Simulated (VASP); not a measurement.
# Sr3Ca (Fm-3m) in VASP: a series of runs

Runs on Sr3Ca. Level: PBEsol. Tasks: single point, relaxation of cell and atoms.

Everything below comes from runs of VASP 6.6.1. Logs are shortened: lines on timing, memory, paths and dates and some standing lists are left out, and cuts for length are marked.

## Step 1: The cell of the first run

It takes space group Fm-3m (No. 225, cubic). The conventional cell has a = 9.166 Å, b = 9.166 Å, c = 9.166 Å, α = 90.00°, β = 90.00°, γ = 90.00°. Within 5.2 Å of Sr (site symmetry -43m) lie 10 Sr at 3.97 to 4.58 Å and 4 Ca at 3.97 Å. Sr (site symmetry m-3m) has 8 Sr at 3.97 Å and 6 Ca at 4.58 Å within 5.2 Å. Ca (site symmetry m-3m) has 14 Sr at 3.97 to 4.58 Å within 5.2 Å.

## Step 2: Single point, PBEsol

INCAR reads:

```
SYSTEM = Sr3Ca
PREC = Accurate
ENCUT = 520
EDIFF = 1E-6
ISMEAR = 0
SIGMA = 0.1
LREAL = .FALSE.
LASPH = .TRUE.
NELM = 100
ALGO = Normal
ISIF = 2
LWAVE = .FALSE.
LCHARG = .FALSE.
GGA = PS
NBANDS = 28
```

KPOINTS reads:

```
regular mesh
0
G
  8 8 8
  0 0 0
```

POSCAR reads:

```
Sr3Ca
1.0
    0.0000000000     -4.5830233196      4.5830233196
   -4.5830233196      0.0000000000      4.5830233196
   -4.5830233196     -4.5830233196      0.0000000000
Sr Ca
3 1
Direct
    0.7500000000      0.7500000000      0.7500000000
    0.2500000000      0.2500000000      0.2500000000
    0.0000000000      0.0000000000      0.0000000000
    0.5000000000      0.5000000000      0.5000000000
```

Potentials or basis: VASP PAW PBE potentials, release 64 (Sr_sv, Ca_sv).

Run with:

```console
$ cat potpaw_PBE.64/Sr_sv/POTCAR potpaw_PBE.64/Ca_sv/POTCAR > POTCAR
$ mpirun -np 1 vasp_std > vasp.out
```

OUTCAR:

```text
SYSTEM = Sr3Ca
   PREC = Accurate
   ENCUT = 520
   EDIFF = 1E-6
   ISMEAR = 0
   LREAL = .FALSE.
   LASPH = .TRUE.
   NELM = 100
   ISIF = 2
   GGA = PS

 ion  position               nearest neighbor table
   1  0.750  0.750  0.750-   3 3.97   4 3.97   4 3.97   4 3.97   4 3.97   3 3.97   3 3.97   3 3.97
                             2 4.58   2 4.58   2 4.58   2 4.58   2 4.58   2 4.58
   2  0.250  0.250  0.250-   3 3.97   4 3.97   3 3.97   3 3.97   3 3.97   4 3.97   4 3.97   4 3.97
                             1 4.58   1 4.58   1 4.58   1 4.58   1 4.58   1 4.58
   3  0.000  0.000  0.000-   1 3.97   2 3.97   1 3.97   1 3.97   1 3.97   2 3.97   2 3.97   2 3.97

   4  0.500  0.500  0.500-   1 3.97   2 3.97   2 3.97   2 3.97   2 3.97   1 3.97   1 3.97   1 3.97

  LATTYP: Found a face centered cubic cell.
 ALAT       =     9.1660466392

  Lattice vectors:

 A1 = (   0.0000000000,  -4.5830233196,   4.5830233196)
 A2 = (  -4.5830233196,   0.0000000000,   4.5830233196)
 A3 = (  -4.5830233196,  -4.5830233196,   0.0000000000)

Analysis of symmetry for initial positions (statically):
=====================================================================
 Subroutine PRICEL returns:
 Original cell was already a primitive cell.

 Routine SETGRP: Setting up the symmetry group for a
 face centered cubic supercell.

 Subroutine GETGRP returns: Found 48 space group operations
 (whereof 48 operations were pure point group operations)
 out of a pool of 48 trial point group operations.

The static configuration has the point symmetry O_h .

Analysis of symmetry for dynamics (positions and initial velocities):
=====================================================================
 Subroutine PRICEL returns:
 Original cell was already a primitive cell.

 Routine SETGRP: Setting up the symmetry group for a
 face centered cubic supercell.

 Subroutine GETGRP returns: Found 48 space group operations
 (whereof 48 operations were pure point group operations)
 out of a pool of 48 trial point group operations.

The dynamic configuration has the point symmetry O_h .

 Subroutine INISYM returns: Found 48 space group operations
 (whereof 48 operations are pure point group operations),
 and found     1 'primitive' translations

----------------------------------------------------------------------------------------

                                     Primitive cell

  volume of cell :     192.5246

  direct lattice vectors                    reciprocal lattice vectors
     0.000000000 -4.583023320  4.583023320     0.109098288 -0.109098288  0.109098288
    -4.583023320  0.000000000  4.583023320    -0.109098288  0.109098288  0.109098288
    -4.583023320 -4.583023320  0.000000000    -0.109098288 -0.109098288 -0.109098288

  length of vectors
     6.481373735  6.481373735  6.481373735     0.188963779  0.188963779  0.188963779

  position of ions in fractional coordinates (direct lattice)
     0.750000000  0.750000000  0.750000000
     0.250000000  0.250000000  0.250000000
     0.000000000  0.000000000  0.000000000
     0.500000000  0.500000000  0.500000000

  ion indices of the primitive-cell ions
   primitive index   ion index
                 1           1
                 2           2
                 3           3
                 4           4

----------------------------------------------------------------------------------------

 KPOINTS: regular mesh

Automatic generation of k-mesh.
 Grid dimensions read from file:
 generate k-points for:    8    8    8

 Generating k-lattice:

  Cartesian coordinates                     Fractional coordinates (reciprocal lattice)
     0.013637286 -0.013637286  0.013637286     0.125000000  0.000000000  0.000000000
    -0.013637286  0.013637286  0.013637286     0.000000000  0.125000000  0.000000000
    -0.013637286 -0.013637286 -0.013637286     0.000000000  0.000000000  0.125000000

  Length of vectors
     0.023620472  0.023620472  0.023620472

  Shift w.r.t. Gamma in fractional coordinates (k-lattice)
     0.000000000  0.000000000  0.000000000

 Subroutine IBZKPT returns following result:
 ===========================================

 Found     29 irreducible k-points:

 Following reciprocal coordinates:
            Coordinates               Weight
  0.000000  0.000000  0.000000      1.000000
  0.125000  0.000000  0.000000      8.000000
  0.250000  0.000000  0.000000      8.000000
  0.375000  0.000000  0.000000      8.000000
  0.500000  0.000000  0.000000      4.000000
  0.125000  0.125000  0.000000      6.000000
[... 16 lines left out ...]
  0.500000  0.250000  0.125000     48.000000
 -0.375000  0.250000  0.125000     24.000000
 [... further k-points ...]
   k-points           NKPTS =     29   k-points in BZ     NKDIM =     29   number of bands    NBANDS=     28
   number of dos      NEDOS =    301   number of ions     NIONS =      4
   total plane-waves  NPLWV = 110592
   dimension x,y,z NGX =    48 NGY =   48 NGZ =   48
   dimension x,y,z NGXF=    96 NGYF=   96 NGZF=   96
   ions per type =               3   1
   NGX,Y,Z   is equivalent  to a cutoff of  12.31, 12.31, 12.31 a.u.
   NGXF,Y,Z  is equivalent  to a cutoff of  24.62, 24.62, 24.62 a.u.
 SYSTEM =  Sr3Ca
   PREC   = accura    normal or accurate (medium, high low for compatibility)
   ISTART =      0    job   : 0-new  1-cont  2-samecut
   ICHARG =      2    charge: 1-file 2-atom 10-const
   ISPIN  =      1    spin polarized calculation?
   LNONCOLLINEAR =      F non collinear calculations
   LSORBIT =      F    spin-orbit coupling
   LASPH  =      T    aspherical Exc in radial PAW
   ENCUT  =  520.0 eV  38.22 Ry    6.18 a.u.  12.05 12.05 12.05*2*pi/ulx,y,z
   NELM   =    100;   NELMIN=  2; NELMDL= -5     # of ELM steps
   EDIFF  = 0.1E-05   stopping-criterion for ELM
   LREAL  =      F    real-space projection
   EDIFFG = 0.1E-04   stopping-criterion for IOM
   NSW    =      0    number of steps for IOM
   IBRION =     -1    ionic relax: 0-MD 1-quasi-New 2-CG
   NFREE  =      0    steps in history (QN), initial steepest desc. (CG)
   ISIF   =      2    stress and relaxation
   ISYM   =      2    0-nonsym 1-usesym 2-fastsym
   POTIM  = 0.5000    time-step for ionic-motion
   TEBEG  =    0.0;   TEEND  =   0.0 temperature during run
   PSTRESS=    0.0 pullay stress
   NELECT =      40.0000    total number of electrons
   NUPDOWN=      -1.0000    fix difference up-down
   EMIN   =  10.00;   EMAX   =-10.00  energy-range for DOS
   EFERMI =   0.00;   METHOD = LEGACY
   ISMEAR =     0;   SIGMA  =   0.10  broadening in eV -4-tet -1-fermi 0-gaus
   EFERMI_NEDOS =   21; number of points for ismear=-14 and -15
   IALGO  =     38    algorithm
   IMIX   =      4    mixing-type and parameters
     AMIX     =   0.40;   BMIX     =  1.00
     AMIX_MAG =   1.60;   BMIX_MAG =  1.00
  volume/ion in A,a.u.               =      48.13       324.81
  Fermi-wavevector in a.u.,A,eV,Ry     =   0.969615  1.832307 12.791568  0.940154
  Thomas-Fermi vector in A             =   2.099682
   LORBIT       =      0    0 simple, 1 ext, 2 COOP (PROOUT), +10 PAW based schemes
   GGA     = PS    functional components
   LHFCALC =     F    Hartree Fock is set to
   AEXX    =    0.0000 exact exchange contribution
   IVDW    =     0    specifies the selected vdW correction
   LEPSILON=     F    determine dielectric tensor
   LRPA    =     F    only Hartree local field effects (RPA)
 non-spin polarized calculation
 Gauss-broadening in eV      SIGMA  =   0.10
  energy-cutoff  :      520.00
  volume of cell :      192.52
 maximum number of plane-waves:      5218
   NGX = 25   NGY = 25   NGZ = 25

 number of electron      40.0000002 magnetization

 Free energy of the ion-electron system (eV)
  ---------------------------------------------------
  ext. energy  EPLUGINS =         0.00000000
  ---------------------------------------------------
  free energy    TOTEN  =        -7.59810819 eV

  energy without entropy =       -7.57028056  energy(sigma->0) =       -7.58419438

 E-fermi :   1.8231     XC(G=0):  -7.7429

 val. band max:        1.8193061174   @ k =  -0.3750   0.1250   0.0000
 cond. band min:       1.8346736951   @ k =   0.3750   0.0000   0.0000
 fundamental gap:      0.0153675777
 Fermi energy:         1.8230993793

 k-point     1 :       0.0000    0.0000    0.0000
  band No.  band energies     occupation
      1     -40.1896      2.00000
      2     -34.4743      2.00000
      3     -34.4213      2.00000
      4     -34.4201      2.00000
      5     -21.2522      2.00000
      6     -21.2522      2.00000
[... 20 lines left out ...]
     27       4.2233      0.00000
     28       4.2233      0.00000

 k-point     2 :       0.1250    0.0000    0.0000
  band No.  band energies     occupation
      1     -40.1896      2.00000
      2     -34.4736      2.00000
      3     -34.4215      2.00000
      4     -34.4205      2.00000
      5     -21.2522      2.00000
      6     -21.2522      2.00000
[... 20 lines left out ...]
     27       4.1443      0.00000
     28       4.3275      0.00000

 k-point     3 :       0.2500    0.0000    0.0000
  band No.  band energies     occupation
      1     -40.1896      2.00000
      2     -34.4720      2.00000
      3     -34.4222      2.00000
      4     -34.4215      2.00000
      5     -21.2523      2.00000
      6     -21.2523      2.00000
[... 20 lines left out ...]
     27       3.8883      0.00000
     28       4.0191      0.00000

 k-point     4 :       0.3750    0.0000    0.0000
  band No.  band energies     occupation
      1     -40.1896      2.00000
      2     -34.4702      2.00000
      3     -34.4234      2.00000
      4     -34.4221      2.00000
      5     -21.2523      2.00000
      6     -21.2523      2.00000
[... 578 lines left out ...]
     27       3.8378      0.00000
     28       4.2146      0.00000

 k-point    23 :       0.5000    0.2500    0.1250
  band No.  band energies     occupation
      1     -40.1896      2.00000
      2     -34.4693      2.00000
      3     -34.4235      2.00000
      4     -34.4229      2.00000
      5     -21.2524      2.00000
      6     -21.2524      2.00000
[... 20 lines left out ...]
     27       3.5764      0.00000
     28       3.6522      0.00000

 k-point    24 :      -0.3750    0.2500    0.1250
  band No.  band energies     occupation
      1     -40.1896      2.00000
      2     -34.4686      2.00000
      3     -34.4240      2.00000
      4     -34.4231      2.00000
      5     -21.2524      2.00000
      6     -21.2523      2.00000
[... 20 lines left out ...]
     27       3.2627      0.00000
     28       3.2812      0.00000

 [... further k-points ...]

------------------------ aborting loop because EDIFF is reached ----------------------------------------

  FORCE on cell =-STRESS in cart. coord.  units (eV):
  Direction    XX          YY          ZZ          XY          YZ          ZX
  --------------------------------------------------------------------------------------
  -------------------------------------------------------------------------------------
  Total        0.0252119      0.0252119      0.0252119     -0.0000000      0.0000000      0.0000000
  in kB        0.2098115      0.2098115      0.2098115     -0.0000000      0.0000000      0.0000000
  external PRESSURE =       0.2098115 kB  Pullay stress =       0.0000000 kB

 VOLUME and BASIS-vectors are now :
 -----------------------------------------------------------------------------
  energy-cutoff  :      520.00
  volume of cell :      192.52
      direct lattice vectors                 reciprocal lattice vectors
     0.000000000 -4.583023320  4.583023320     0.109098288 -0.109098288  0.109098288
    -4.583023320  0.000000000  4.583023320    -0.109098288  0.109098288  0.109098288
    -4.583023320 -4.583023320  0.000000000    -0.109098288 -0.109098288 -0.109098288

 POSITION                                       TOTAL-FORCE (eV/Angst)
 -----------------------------------------------------------------------------------
     -6.87453     -6.87453      6.87453         0.000000      0.000000      0.000000
     -2.29151     -2.29151      2.29151        -0.000000     -0.000000     -0.000000
      0.00000      0.00000      0.00000         0.000000     -0.000000     -0.000000
     -4.58302     -4.58302      4.58302         0.000000     -0.000000     -0.000000
 -----------------------------------------------------------------------------------
    total drift:                                0.000000      0.000000     -0.000000

  FREE ENERGIE OF THE ION-ELECTRON SYSTEM (eV)
  ---------------------------------------------------
  free  energy   TOTEN  =        -7.5981081904 eV

  energy  without entropy=       -7.5702805645  energy(sigma->0) =       -7.58419438
```

It took 66 s on 1 thread of Intel Xeon 6975P-C (Granite Rapids), shared host; peak memory 0.4 GiB.

Results:

```yaml
Free_energy: -7.5981 eV
Pressure: 0.0 GPa
Band_gap_on_the_k_mesh: zero (bands 20 and 21 overlap by 0.28 eV)
```

Caveat: the PAW data sets were made with another functional, which shifts forces and pressure a little.

## Step 3: Relaxation of cell and atoms, PBEsol

INCAR reads:

```
ALGO = Normal
EDIFF = 1E-6
EDIFFG = -0.015
ENCUT = 600
GGA = PS
IBRION = 2
ISIF = 3
ISMEAR = 0
LASPH = True
LCHARG = False
LREAL = False
LWAVE = False
NELM = 100
NSW = 80
PREC = Accurate
SIGMA = 0.1
```

KPOINTS reads:

```
k-points
0
Gamma
  8 8 8
```

POSCAR is that of step 2.

Potentials or basis: VASP PAW PBE potentials, release 64 (Sr_sv, Ca_sv).

Run with:

```console
$ cat potpaw_PBE.64/Sr_sv/POTCAR potpaw_PBE.64/Ca_sv/POTCAR > POTCAR
$ mpirun -np 1 vasp_std > vasp.out
```

It took 95 s on 1 thread of Intel Xeon 6975P-C (Granite Rapids), shared host; peak memory 0.48 GiB.

Results (log left out):

```yaml
Free_energy: -7.5978 eV
Pressure_after_relaxing: 0.0 GPa
Band_gap_on_the_k_mesh: zero (bands 20 and 21 overlap by 0.28 eV)
```

Final structure:
```
Sr Ca
1.0
     0.00000   -4.58302    4.58302
    -4.58302    0.00000    4.58302
    -4.58302   -4.58302    0.00000
Sr Ca
3 1
Direct
  0.75000 0.75000 0.75000
  0.25000 0.25000 0.25000
  0.00000 0.00000 0.00000
  0.50000 0.50000 0.50000
```

Levels at points of the mesh, in eV from the Fermi level:
```
           k point  band 17  band 18  band 19  band 20  band 21  band 22  band 23  band 24
(0.00, 0.00, 0.00)    -3.84    -0.17    -0.17     0.24     0.24     0.24     0.52     0.52
(0.50, 0.00, 0.00)    -2.26    -2.26     0.04     0.04     0.32     0.32     0.66     0.69
(0.50, 0.50, 0.00)    -1.83    -1.80    -1.08    -0.94     0.30     0.30     1.25     1.26
```

Caveat: the relaxation stopped at its first step, so nothing moved; the PAW data sets were made with another functional, which shifts forces and pressure a little.
